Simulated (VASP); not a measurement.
# NaF: G0W0 on PBE

NaF, Fm-3m (no. 225), 16 atoms in the cell. PBE, GW; PAW potentials Na_sv_GW, F_GW (PBE set).

GW scheme: G0W0; Iterations: 1; Orbital cutoff (eV): 500; Response cutoff (eV): 100; Empty bands, in units of the plane waves under the response cutoff: 1; Frequency points: 48; Cell repeated: 2 × 2 × 2; Program: vasp_gam.

## Input

INCAR.step1:
```
SYSTEM = NaF
PREC = Accurate
ENCUT = 500
ISMEAR = 0
SIGMA = 0.05
LASPH = .TRUE.
LREAL = .FALSE.
GGA = PE
ALGO = Normal
EDIFF = 1E-8
NELM = 150
LWAVE = .TRUE.
LCHARG = .FALSE.
```

INCAR.step2, as INCAR.step1 but for:
```
- ALGO = Normal
- NELM = 150
+ ALGO = Exact
+ NELM = 1
+ ISTART = 1
+ NBANDS = 516
+ LOPTICS = .TRUE.
```

INCAR.step3:
```
SYSTEM = NaF
PREC = Accurate
ENCUT = 500
ISMEAR = 0
SIGMA = 0.05
LASPH = .TRUE.
LREAL = .FALSE.
GGA = PE
ALGO = EVGW0
NBANDS = 516
NBANDSGW = 72
ENCUTGW = 100
NOMEGA = 48
PRECFOCK = Fast
ISTART = 1
LWAVE = .FALSE.
LCHARG = .FALSE.
NELMGW = 1
```

KPOINTS:
```
k-points
0
Gamma
  1 1 1
```

POSCAR:
```
NaF
1.0
    0.0000000000      4.6400000000      4.6400000000
    4.6400000000      0.0000000000      4.6400000000
    4.6400000000      4.6400000000      0.0000000000
Na F
8 8
Direct
    0.0000000000      0.0000000000      0.0000000000
    0.0000000000      0.0000000000      0.5000000000
    0.0000000000      0.5000000000      0.0000000000
    0.0000000000      0.5000000000      0.5000000000
    0.5000000000      0.0000000000      0.0000000000
    0.5000000000      0.0000000000      0.5000000000
    0.5000000000      0.5000000000      0.0000000000
    0.5000000000      0.5000000000      0.5000000000
    0.2500000000      0.2500000000      0.2500000000
    0.2500000000      0.2500000000      0.7500000000
    0.2500000000      0.7500000000      0.2500000000
    0.2500000000      0.7500000000      0.7500000000
    0.7500000000      0.2500000000      0.2500000000
    0.7500000000      0.2500000000      0.7500000000
    0.7500000000      0.7500000000      0.2500000000
    0.7500000000      0.7500000000      0.7500000000
```

Commands (each step's output is kept before the next begins):
```
cat potpaw_PBE.64/Na_sv_GW/POTCAR potpaw_PBE.64/F_GW/POTCAR > POTCAR
cp INCAR.step1 INCAR
mpirun -np 4 vasp_gam > vasp.out
cp INCAR.step2 INCAR
mpirun -np 4 vasp_gam > vasp.out
cp INCAR.step3 INCAR
mpirun -np 4 vasp_gam > vasp.out
```

## Result

- Quasiparticle gap on the mesh (eV): 10.25
- Gap of the starting point on the mesh (eV): 6.21
- Quasiparticle gap at the zone centre (eV): 10.25
- Starting gap at the zone centre (eV): 6.21
- Gap correction (eV): 4.04
- Shift of the valence top (eV): -2.69
- Shift of the conduction bottom (eV): 1.35
- Z of the valence top at the zone centre: 0.80
- Static dielectric constant, RPA: 2.1

Levels near the gap:

| k point | band | start (eV) | quasiparticle (eV) |
|---|---|---|---|
| 0 0 0 | 61 | -1.95 | -4.68 |
| 0 0 0 | 62 | -1.69 | -4.38 |
| 0 0 0 | 63 | -1.69 | -4.38 |
| 0 0 0 | 64 | -1.69 | -4.38 |
| 0 0 0 | 65 | 4.52 | 5.86 |
| 0 0 0 | 66 | 8.98 | 10.30 |
| 0 0 0 | 67 | 8.98 | 10.30 |
| 0 0 0 | 68 | 8.98 | 10.30 |

Limits: the dielectric constant isn't converged on this mesh.

VASP 6.6.1 took 78 s on 4 cores (Intel Xeon Platinum 8488C (Sapphire Rapids)), a shared host.
